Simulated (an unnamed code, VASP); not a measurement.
# Co3O4 in two plane-wave programs, part 2 of 2

Aim: how closely do two programs agree when they are given the same cell, functional and k mesh? The cell is taken from a series of runs on this material, whose earlier steps may have relaxed, scaled, displaced or heated it; both programs get it as it stands.

VASP 6.6.1 and the unnamed code.

So far: Starting point; the unnamed code: relaxation of cell and atoms, LDA.

In doubt: warnings of the run leave room for a lower electronic state (step 2), so energies may not be the lowest and differences between runs may mislead.

**3. VASP: relaxation of cell and atoms, LDA**

Level of this step: LDA, spin-polarised from a ferromagnetic start; plane waves and PAW (Co, O) (VASP).

The same cell, functional (in two slightly different forms), mesh and smearing now go to VASP, with its own data sets.

Lines of VASP's logs that name or quote its potential files are left out.

Contents of INCAR:

```
SYSTEM = Co3O4
PREC = Accurate
ENCUT = 600
EDIFF = 1E-07
NELM = 200
ISMEAR = -1
SIGMA = 0.1
LREAL = .FALSE.
ALGO = Normal
GGA = PW92
NBANDS = 75
ISPIN = 2
MAGMOM = 0.1 0.1 0.1 0.1 1.98 1.98 0.09 0.09 0.09 0.09 0.09 0.09 0.09 0.09
LASPH = .TRUE.
LMAXMIX = 4
LORBIT = 11
LWAVE = .FALSE.
LCHARG = .FALSE.
ISIF = 3
IBRION = 2
NSW = 80
EDIFFG = -0.005
GGA_COMPAT = .FALSE.
NELMIN = 4
KPAR = 4
```

Contents of POSCAR:

```
Co3O4
1.0
    0.0000000000      4.0325000000      4.0325000000
    4.0325000000      0.0000000000      4.0325000000
    4.0325000000      4.0325000000      0.0000000000
Co O
6 8
Direct
    0.6250000000      0.6250000000      0.6250000000
    0.1250000000      0.6250000000      0.6250000000
    0.6250000000      0.6250000000      0.1250000000
    0.6250000000      0.1250000000      0.6250000000
    0.0000000000      0.0000000000      0.0000000000
    0.2500000000      0.2500000000      0.2500000000
    0.3880000000      0.3880000000      0.3880000000
    0.4140000000      0.8620000000      0.8620000000
    0.3880000000      0.3880000000      0.8360000000
    0.8620000000      0.4140000000      0.8620000000
    0.8360000000      0.3880000000      0.3880000000
    0.8620000000      0.8620000000      0.8620000000
    0.3880000000      0.8360000000      0.3880000000
    0.8620000000      0.8620000000      0.4140000000
```

Contents of KPOINTS:

```
Automatic mesh
0
Gamma
7 7 7
0 0 0
```

PAW data sets: Co and O (LDA family, release 64).

Started as:

```
$ mpirun -np 4 vasp_std
```

Numbers of over 12 decimals in the logs are rounded to 6 here.

Log:

```text
[banner, memory and clock lines left out]
running    4 mpi-ranks, on    1 nodes
 distrk:  each k-point on    1 cores,    4 groups
 distr:  one band on    1 cores,    1 groups

 POSCAR found type information on POSCAR CoO
 POSCAR found :  2 types and      14 ions
|                                                                             |
|               ----> ADVICE to this user running VASP <----                  |
|                                                                             |
|     You enforced a specific xc type in the INCAR file but a different       |
|     [... a line on the potential file left out ...]
|     I HOPE YOU KNOW WHAT YOU ARE DOING!                                     |
|                                                                             |

 LDA part: xc-table for (Slater(with rela. corr.)+PW92), standard interpolation
 POSCAR, INCAR and KPOINTS ok, starting setup
 FFT: planning ... GRIDC
 FFT: planning ... GRID_SOFT
 FFT: planning ... GRID
 WAVECAR not read
 entering main loop
       N       E                     dE             d eps       ncg     rms          rms(c)
DAV:   1     0.127675996018E+04    0.12768E+04   -0.48224E+04  6000   0.187E+03
DAV:   2     0.106258493825E+03   -0.11705E+04   -0.10546E+04  6080   0.476E+02
DAV:   3    -0.115241266393E+03   -0.22150E+03   -0.20184E+03  6251   0.217E+02
DAV:   4    -0.131343548402E+03   -0.16102E+02   -0.15656E+02  7072   0.599E+01
DAV:   5    -0.131759149351E+03   -0.41560E+00   -0.41416E+00  7104   0.966E+00    0.499E+01
DAV:   6    -0.128023938204E+03    0.37352E+01   -0.13372E+02  8566   0.120E+02    0.631E+01
DAV:   7    -0.114303480429E+03    0.13720E+02   -0.66086E+01  7808   0.141E+02    0.475E+01
DAV:   8    -0.113413441457E+03    0.89004E+00   -0.42589E+01  8381   0.501E+01    0.326E+01
DAV:   9    -0.108945817427E+03    0.44676E+01   -0.61057E+00  8562   0.323E+01    0.102E+01
DAV:  10    -0.109242845679E+03   -0.29703E+00   -0.97407E-01  6989   0.793E+00    0.635E+00
DAV:  11    -0.109534405186E+03   -0.29156E+00   -0.11524E-01  9096   0.382E+00    0.668E+00
DAV:  12    -0.109583294987E+03   -0.48890E-01   -0.13008E-01  8946   0.689E+00    0.336E+00
DAV:  13    -0.109541987139E+03    0.41308E-01   -0.71892E-02  8728   0.253E+00    0.158E+00
DAV:  14    -0.109535206067E+03    0.67811E-02   -0.17259E-02  9287   0.118E+00    0.925E-01
DAV:  15    -0.109533460649E+03    0.17454E-02   -0.10694E-02  8040   0.116E+00    0.478E-01
DAV:  16    -0.109533151401E+03    0.30925E-03   -0.25408E-03  9423   0.589E-01    0.191E-01
DAV:  17    -0.109533011938E+03    0.13946E-03   -0.69866E-04  7608   0.240E-01    0.121E-01
DAV:  18    -0.109533032289E+03   -0.20351E-04   -0.70019E-05  7834   0.678E-02    0.607E-02
DAV:  19    -0.109533025195E+03    0.70943E-05   -0.17071E-05  8888   0.263E-02    0.317E-02
DAV:  20    -0.109533024520E+03    0.67429E-06   -0.41342E-06  8304   0.163E-02    0.171E-02
DAV:  21    -0.109533025078E+03   -0.55791E-06   -0.12381E-06  7440   0.139E-02    0.558E-03
DAV:  22    -0.109533025015E+03    0.63381E-07   -0.50662E-07  5176   0.560E-03
   1 F= -.10953303E+03 E0= -.10939892E+03  d E =-.109533E+03  mag=     5.7860
[... from here on, the cycles between the ionic steps are left out ...]
   3 F= -.10993472E+03 E0= -.10980741E+03  d E =-.401699E+00  mag=     5.7400
   4 F= -.10993477E+03 E0= -.10980752E+03  d E =-.401748E+00  mag=     5.7384
   5 F= -.10996103E+03 E0= -.10982952E+03  d E =-.262589E-01  mag=     5.6794
   6 F= -.10996112E+03 E0= -.10982989E+03  d E =-.263517E-01  mag=     5.6834
   7 F= -.10996111E+03 E0= -.10982979E+03  d E =-.263416E-01  mag=     5.6820
   8 F= -.10996114E+03 E0= -.10982974E+03  d E =-.223919E-04  mag=     5.6846
   9 F= -.10996119E+03 E0= -.10982983E+03  d E =-.784828E-04  mag=     5.6834
  10 F= -.10996119E+03 E0= -.10982984E+03  d E =-.783838E-04  mag=     5.6834
  11 F= -.10996119E+03 E0= -.10982983E+03  d E =-.784795E-04  mag=     5.6834
 curvature:  -0.12 expect dE=-0.253E-05 dE for cont linesearch -0.175E-07
 ZBRENT: accuracy reached
 trial: gam= 0.05986 g(F)=  0.203E-04 g(S)=  0.148E-06 ort =-0.659E-05 (trialstep = 0.810E+00)
 search vector abs. value=  0.207E-04
 bond charge predicted
       N       E                     dE             d eps       ncg     rms          rms(c)
DAV:   1    -0.109961194306E+03   -0.13264E-05   -0.34187E-03  6018   0.235E-01    0.243E-02
DAV:   2    -0.109961202639E+03   -0.83329E-05   -0.12096E-04  7263   0.608E-02    0.209E-02
DAV:   3    -0.109961204268E+03   -0.16294E-05   -0.45209E-06  8287   0.375E-02    0.246E-02
DAV:   4    -0.109961202736E+03    0.15319E-05   -0.45182E-06  8214   0.427E-02    0.175E-02
DAV:   5    -0.109961202035E+03    0.70076E-06   -0.93151E-07  6870   0.191E-02    0.621E-03
DAV:   6    -0.109961201921E+03    0.11444E-06   -0.50536E-07  6500   0.796E-03    0.176E-03
DAV:   7    -0.109961201916E+03    0.53769E-08   -0.10052E-07  3531   0.262E-03
  12 F= -.10996120E+03 E0= -.10982992E+03  d E =-.895063E-05  mag=     5.6845
 trial-energy change:   -0.000009  1 .order   -0.000009   -0.000016   -0.000001
 step:   0.8618(harm=  0.8618)  dis= 0.00017  next Energy=  -109.961202 (dE=-0.862E-05)
 reached required accuracy - stopping structural energy minimisation
```

OUTCAR, selected parts (step 3):

```text
ion  position               nearest neighbor table
   1  0.625  0.625  0.625-   8 1.92  10 1.92  11 1.92  13 1.92   9 1.92  14 1.92   2 2.85   3 2.85
                             4 2.85   3 2.85   4 2.85   2 2.85
   2  0.125  0.625  0.625-   9 1.92  10 1.92  13 1.92  14 1.92   7 1.92  12 1.92   1 2.85   3 2.85
                             4 2.85   1 2.85   3 2.85   4 2.85
   3  0.625  0.625  0.125-   8 1.92  10 1.92  11 1.92  13 1.92  12 1.92   7 1.92   1 2.85   1 2.85
                             2 2.85   4 2.85   4 2.85   2 2.85
   4  0.625  0.125  0.625-   8 1.92   9 1.92  11 1.92  14 1.92  12 1.92   7 1.92   1 2.85   3 2.85
                             1 2.85   2 2.85   3 2.85   2 2.85
   5  0.000  0.000  0.000-  12 1.93  10 1.93   8 1.93  14 1.93
   6  0.250  0.250  0.250-   7 1.93   9 1.93  11 1.93  13 1.93
   7  0.388  0.388  0.388-   2 1.92   3 1.92   4 1.92   6 1.93
   8  0.414  0.862  0.862-   3 1.92   4 1.92   1 1.92   5 1.93
   9  0.388  0.388  0.836-   2 1.92   4 1.92   1 1.92   6 1.93
  10  0.862  0.414  0.862-   2 1.92   3 1.92   1 1.92   5 1.93
  11  0.836  0.388  0.388-   3 1.92   4 1.92   1 1.92   6 1.93
  12  0.862  0.862  0.862-   2 1.92   3 1.92   4 1.92   5 1.93
  13  0.388  0.836  0.388-   2 1.92   3 1.92   1 1.92   6 1.93
  14  0.862  0.862  0.414-   2 1.92   4 1.92   1 1.92   5 1.93

  LATTYP: Found a face centered cubic cell.
 ALAT       =     8.0650000000

 Subroutine GETGRP returns: Found 48 space group operations
 (whereof 24 operations were pure point group operations)

The static configuration has the point symmetry T_d .
 The point group associated with its full space group is O_h .

 Found     20 irreducible k-points:

   k-points           NKPTS =     20   k-points in BZ     NKDIM =     20   number of bands    NBANDS=     75

   dimension x,y,z NGX =    48 NGY =   48 NGZ =   48
   dimension x,y,z NGXF=    96 NGYF=   96 NGZF=   96

   ENCUT  =  600.0 eV  44.10 Ry    6.64 a.u.  11.39 11.39 11.39*2*pi/ulx,y,z

   NELECT =     102.0000    total number of electrons

 k-points in reciprocal lattice and weights: Automatic mesh
   0.00000000  0.00000000  0.00000000       0.003
   0.14285714  0.00000000  0.00000000       0.023
   0.28571429  0.00000000  0.00000000       0.023
   0.42857143  0.00000000  0.00000000       0.023
   0.14285714  0.14285714  0.00000000       0.017
   0.28571429  0.14285714  0.00000000       0.070
   0.42857143  0.14285714  0.00000000       0.070
  -0.42857143  0.14285714  0.00000000       0.070
  -0.28571429  0.14285714  0.00000000       0.070
[...]
-0.42857143  0.42857143  0.14285714       0.070
  -0.28571429  0.42857143  0.14285714       0.070

 average (electrostatic) potential at core
       1 -80.9591       2 -80.9591       3 -80.9591       4 -80.9591       5 -80.9354
       6 -80.9354       7 -69.9359       8 -69.9359       9 -69.9359      10 -69.9359
      11 -69.9359      12 -69.9359      13 -69.9359      14 -69.9359

 E-fermi :   7.7548

 spin component 1
 k-point     1 :       0.0000    0.0000    0.0000
  band No.  band energies     occupation
    ...
     50       7.0873      0.99874
     51       7.0873      0.99874
     52       7.1864      0.99661
     53       7.1864      0.99661
     54       7.1864      0.99661
     55       9.3565      0.00000
     56       9.3565      0.00000
     57       9.3566      0.00000
     58       9.4195      0.00000
     59       9.4196      0.00000
    ...

 k-point     2 :       0.1429    0.0000    0.0000
  band No.  band energies     occupation
    ...
     50       7.0435      0.99919
     51       7.0538      0.99910
     52       7.2278      0.99488
     53       7.2278      0.99488
     54       7.3323      0.98558
     55       9.2992      0.00000
     56       9.2992      0.00000
     57       9.3102      0.00000
     58       9.3327      0.00000
     59       9.3740      0.00000
    ...

 k-point     3 :       0.2857    0.0000    0.0000
  band No.  band energies     occupation
    ...
     50       7.0025      0.99946
     51       7.0862      0.99875
     52       7.2717      0.99209
     53       7.2717      0.99209
     54       7.4411      0.95839
     55       9.1198      0.00000
     56       9.1577      0.00000
     57       9.1577      0.00000
     58       9.2049      0.00000
     59       9.2469      0.00000
    ...

 k-point     4 :       0.4286    0.0000    0.0000
  band No.  band energies     occupation
    ...
     50       7.0748      0.99889
     51       7.0950      0.99864
     52       7.2762      0.99172
     53       7.2762      0.99172
     54       7.4763      0.94185
     55       8.9213      0.00001
     56       9.0521      0.00000
     57       9.0521      0.00000
     58       9.1066      0.00000
     59       9.1066      0.00000
    ...

 k-point     5 :       0.1429    0.1429    0.0000
  band No.  band energies     occupation
    ...
     50       7.0268      0.99931
     51       7.0841      0.99878
     52       7.1522      0.99759
     53       7.3476      0.98324
     54       7.3476      0.98324
     55       9.1929      0.00000
     56       9.2536      0.00000
     57       9.2536      0.00000
     58       9.3481      0.00000
     59       9.4153      0.00000
    ...

 k-point     6 :       0.2857    0.1429    0.0000
  band No.  band energies     occupation
    ...
     50       7.0464      0.99916
     51       7.1037      0.99852
     52       7.1409      0.99785
     53       7.4203      0.96593
     54       7.4532      0.95330
     55       8.9807      0.00000
     56       9.1178      0.00000
     57       9.1279      0.00000
     58       9.2900      0.00000
     59       9.3255      0.00000
    ...

  Total       -0.0025892     -0.0025892     -0.0025892      0.0000000      0.0000000     -0.0000000
  in kB       -0.0338231     -0.0338231     -0.0338231      0.0000000      0.0000000     -0.0000000
  external PRESSURE =      -0.0338231 kB  Pullay stress =       0.0000000 kB

  energy-cutoff  :      600.00
  volume of cell :      122.65
      direct lattice vectors                 reciprocal lattice vectors
     0.000000000  3.943481075  3.943481075    -0.126791530  0.126791530  0.126791530
     3.943481075 -0.000000000  3.943481075     0.126791530 -0.126791530  0.126791530
     3.943481075  3.943481075 -0.000000000     0.126791530  0.126791530 -0.126791530

 POSITION                                       TOTAL-FORCE (eV/Angst)
 -----------------------------------------------------------------------------------
      4.92935      4.92935      4.92935        -0.000000     -0.000000     -0.000000
      4.92935      2.95761      2.95761        -0.000000     -0.000000     -0.000000
      2.95761      2.95761      4.92935        -0.000000     -0.000000     -0.000000
      2.95761      4.92935      2.95761        -0.000000     -0.000000     -0.000000
      0.00000      0.00000      0.00000        -0.000000     -0.000000     -0.000000
      1.97174      1.97174      1.97174        -0.000000     -0.000000     -0.000000
      3.04948      3.04948      3.04948         0.000282      0.000282      0.000282
      6.80922      5.02123      5.02123        -0.000282      0.000282      0.000282
      4.83748      4.83748      3.04948        -0.000282     -0.000282      0.000282
      5.02123      6.80922      5.02123         0.000282     -0.000282      0.000282
      3.04948      4.83748      4.83748         0.000282     -0.000282     -0.000282
      6.80922      6.80922      6.80922        -0.000282     -0.000282     -0.000282
      4.83748      3.04948      4.83748        -0.000282      0.000282     -0.000282
      5.02123      5.02123      6.80922         0.000282      0.000282     -0.000282
 -----------------------------------------------------------------------------------
    total drift:                               -0.000000     -0.000000     -0.000000

  FREE ENERGIE OF THE ION-ELECTRON SYSTEM (eV)
  ---------------------------------------------------
  free  energy   TOTEN  =      -109.9612019155 eV

  energy  without entropy=     -109.6986352970  energy(sigma->0) =     -109.82991861

 reached required accuracy - stopping structural energy minimisation

 total charge
# of ion       s       p       d       tot
------------------------------------------
    1        0.447   0.705   7.417   8.569
    2        0.447   0.705   7.417   8.569
    3        0.447   0.705   7.417   8.569
    4        0.447   0.705   7.417   8.569
    5        0.407   0.555   7.273   8.235
    6        0.407   0.555   7.273   8.235
    7        1.549   3.451   0.000   5.000
    8        1.549   3.451   0.000   5.000
    9        1.549   3.451   0.000   5.000
   10        1.549   3.451   0.000   5.000
   11        1.549   3.451   0.000   5.000
   12        1.549   3.451   0.000   5.000
   13        1.549   3.451   0.000   5.000
   14        1.549   3.451   0.000   5.000
--------------------------------------------------
tot         14.990  31.543  44.214  90.748

 magnetization (x)
# of ion       s       p       d       tot
------------------------------------------
    1        0.006   0.012   0.102   0.120
    2        0.006   0.012   0.102   0.120
    3        0.006   0.012   0.102   0.120
    4        0.006   0.012   0.102   0.120
    5        0.005   0.069   2.060   2.135
    6        0.005   0.069   2.060   2.135
    7        0.005   0.084   0.000   0.089
    8        0.005   0.084   0.000   0.089
    9        0.005   0.084   0.000   0.089
   10        0.005   0.084   0.000   0.089
   11        0.005   0.084   0.000   0.089
   12        0.005   0.084   0.000   0.089
   13        0.005   0.084   0.000   0.089
   14        0.005   0.084   0.000   0.089
--------------------------------------------------
tot          0.073   0.857   4.528   5.458

[... 6 further parts left out ...]
```

CONTCAR:

```
Co3O4
   1.00000000000000
     0.0000000000000000    3.9434810749176576    3.9434810749176576
     3.9434810749176576   -0.0000000000000000    3.9434810749176576
     3.9434810749176576    3.9434810749176576   -0.0000000000000000
  Co              O
     6     8
Direct
     0.6250000000000000    0.6250000000000000    0.6250000000000000
     0.1250000000000000    0.6250000000000000    0.6250000000000000
     0.6250000000000000    0.6250000000000000    0.1250000000000000
     0.6250000000000000    0.1250000000000000    0.6250000000000000
     0.0000000000000000    0.0000000000000000    0.0000000000000000
     0.2500000000000000    0.2500000000000000    0.2500000000000000
     0.3866488580197411    0.3866488580197411    0.3866488580197411
     0.4099465740592304    0.8633511419802589    0.8633511419802589
     0.3866488580197411    0.3866488580197411    0.8400534259407695
     0.8633511419802589    0.4099465740592304    0.8633511419802589
     0.8400534259407695    0.3866488580197411    0.3866488580197411
     0.8633511419802589    0.8633511419802589    0.8633511419802589
     0.3866488580197411    0.8400534259407695    0.3866488580197411
     0.8633511419802589    0.8633511419802589    0.4099465740592304
```

The magnetic state follows from one typed start and may not be the lowest. Oxides and halides of Co are often magnetic insulators, and a metal at this level, without U or exact exchange, may be an artefact. The run keeps the 48 symmetry operations of its start, so it cannot find a distortion of lower symmetry.

**4. Side by side**

Known differences besides the potentials themselves: VASP starts from the moments at which the unnamed code ended; VASP's second relaxation, with the basis of the relaxed cell, did not converge, so the first is compared; the data sets hold 150 valence electrons in the unnamed code (on its default PAW (the set named soft_2) files) and 102 in VASP; the cutoff is 420 eV in the unnamed code and 600 eV in VASP; VASP's log shows a relativistic correction to its local exchange, the unnamed code's none; the unnamed code adds a Pulay correction to the stress that steers its cell, VASP none; site moments are counted in spheres of each program's own size. Total energies have different zeros and are not compared.

The two programs side by side:

```
                                         quantity  unnamed   VASP  difference
                                      volume (Å³)  122.81  122.65     +0.13 %
edge a after relaxation, in the typed setting (Å)   5.579   5.577     +0.04 %
                                total moment (μB)    5.73    5.68       +0.04
                               moment on Co6 (μB)    1.98    2.13       -0.16
                               moment on Co5 (μB)    1.98    2.13       -0.16
                               moment on Co1 (μB)    0.10    0.12       -0.02
                               moment on Co2 (μB)    0.10    0.12       -0.02
                               moment on Co4 (μB)    0.10    0.12       -0.02
                               moment on Co3 (μB)    0.10    0.12       -0.02
                                moment on O7 (μB)    0.09    0.09        0.00
                                moment on O8 (μB)    0.09    0.09        0.00
```

**5. Outcome**

| Property | Result |
| --- | --- |
| difference in volume (relaxation of cell and atoms, LDA) | 0.13 % |

**Reading.** The difference in volume is 0.13 % (relaxation of cell and atoms, LDA), within the 1.2 % picked in this series as the mark of a large difference, as far as the stopping tolerances let one tell. The data sets hold unlike numbers of valence electrons (150 in the unnamed code and 102 in VASP), so part of the differences may come from the potentials. VASP runs on this material, other cells and data sets included, that failed, so that no pair exists: relaxation of cell and atoms, LDA (timeout). Such differences can come from data sets, numerical settings and the points named under the comparisons, not from the functional's error against experiment.

[Lines on the potential files, build, host, timing and source positions are cut from VASP's logs without a mark.]

[Logs are printed without paths, hosts, clocks, repeated set-up lines and the standing remarks that a program may print on its own settings, such as how far it seeks lower states.]

[Hosts, paths, dates, database ids (printed as entryN), source tags and the programs' standing remarks are cut or masked in the printed files.]

[VASP runs that did not converge can be left out without a line of their own.]
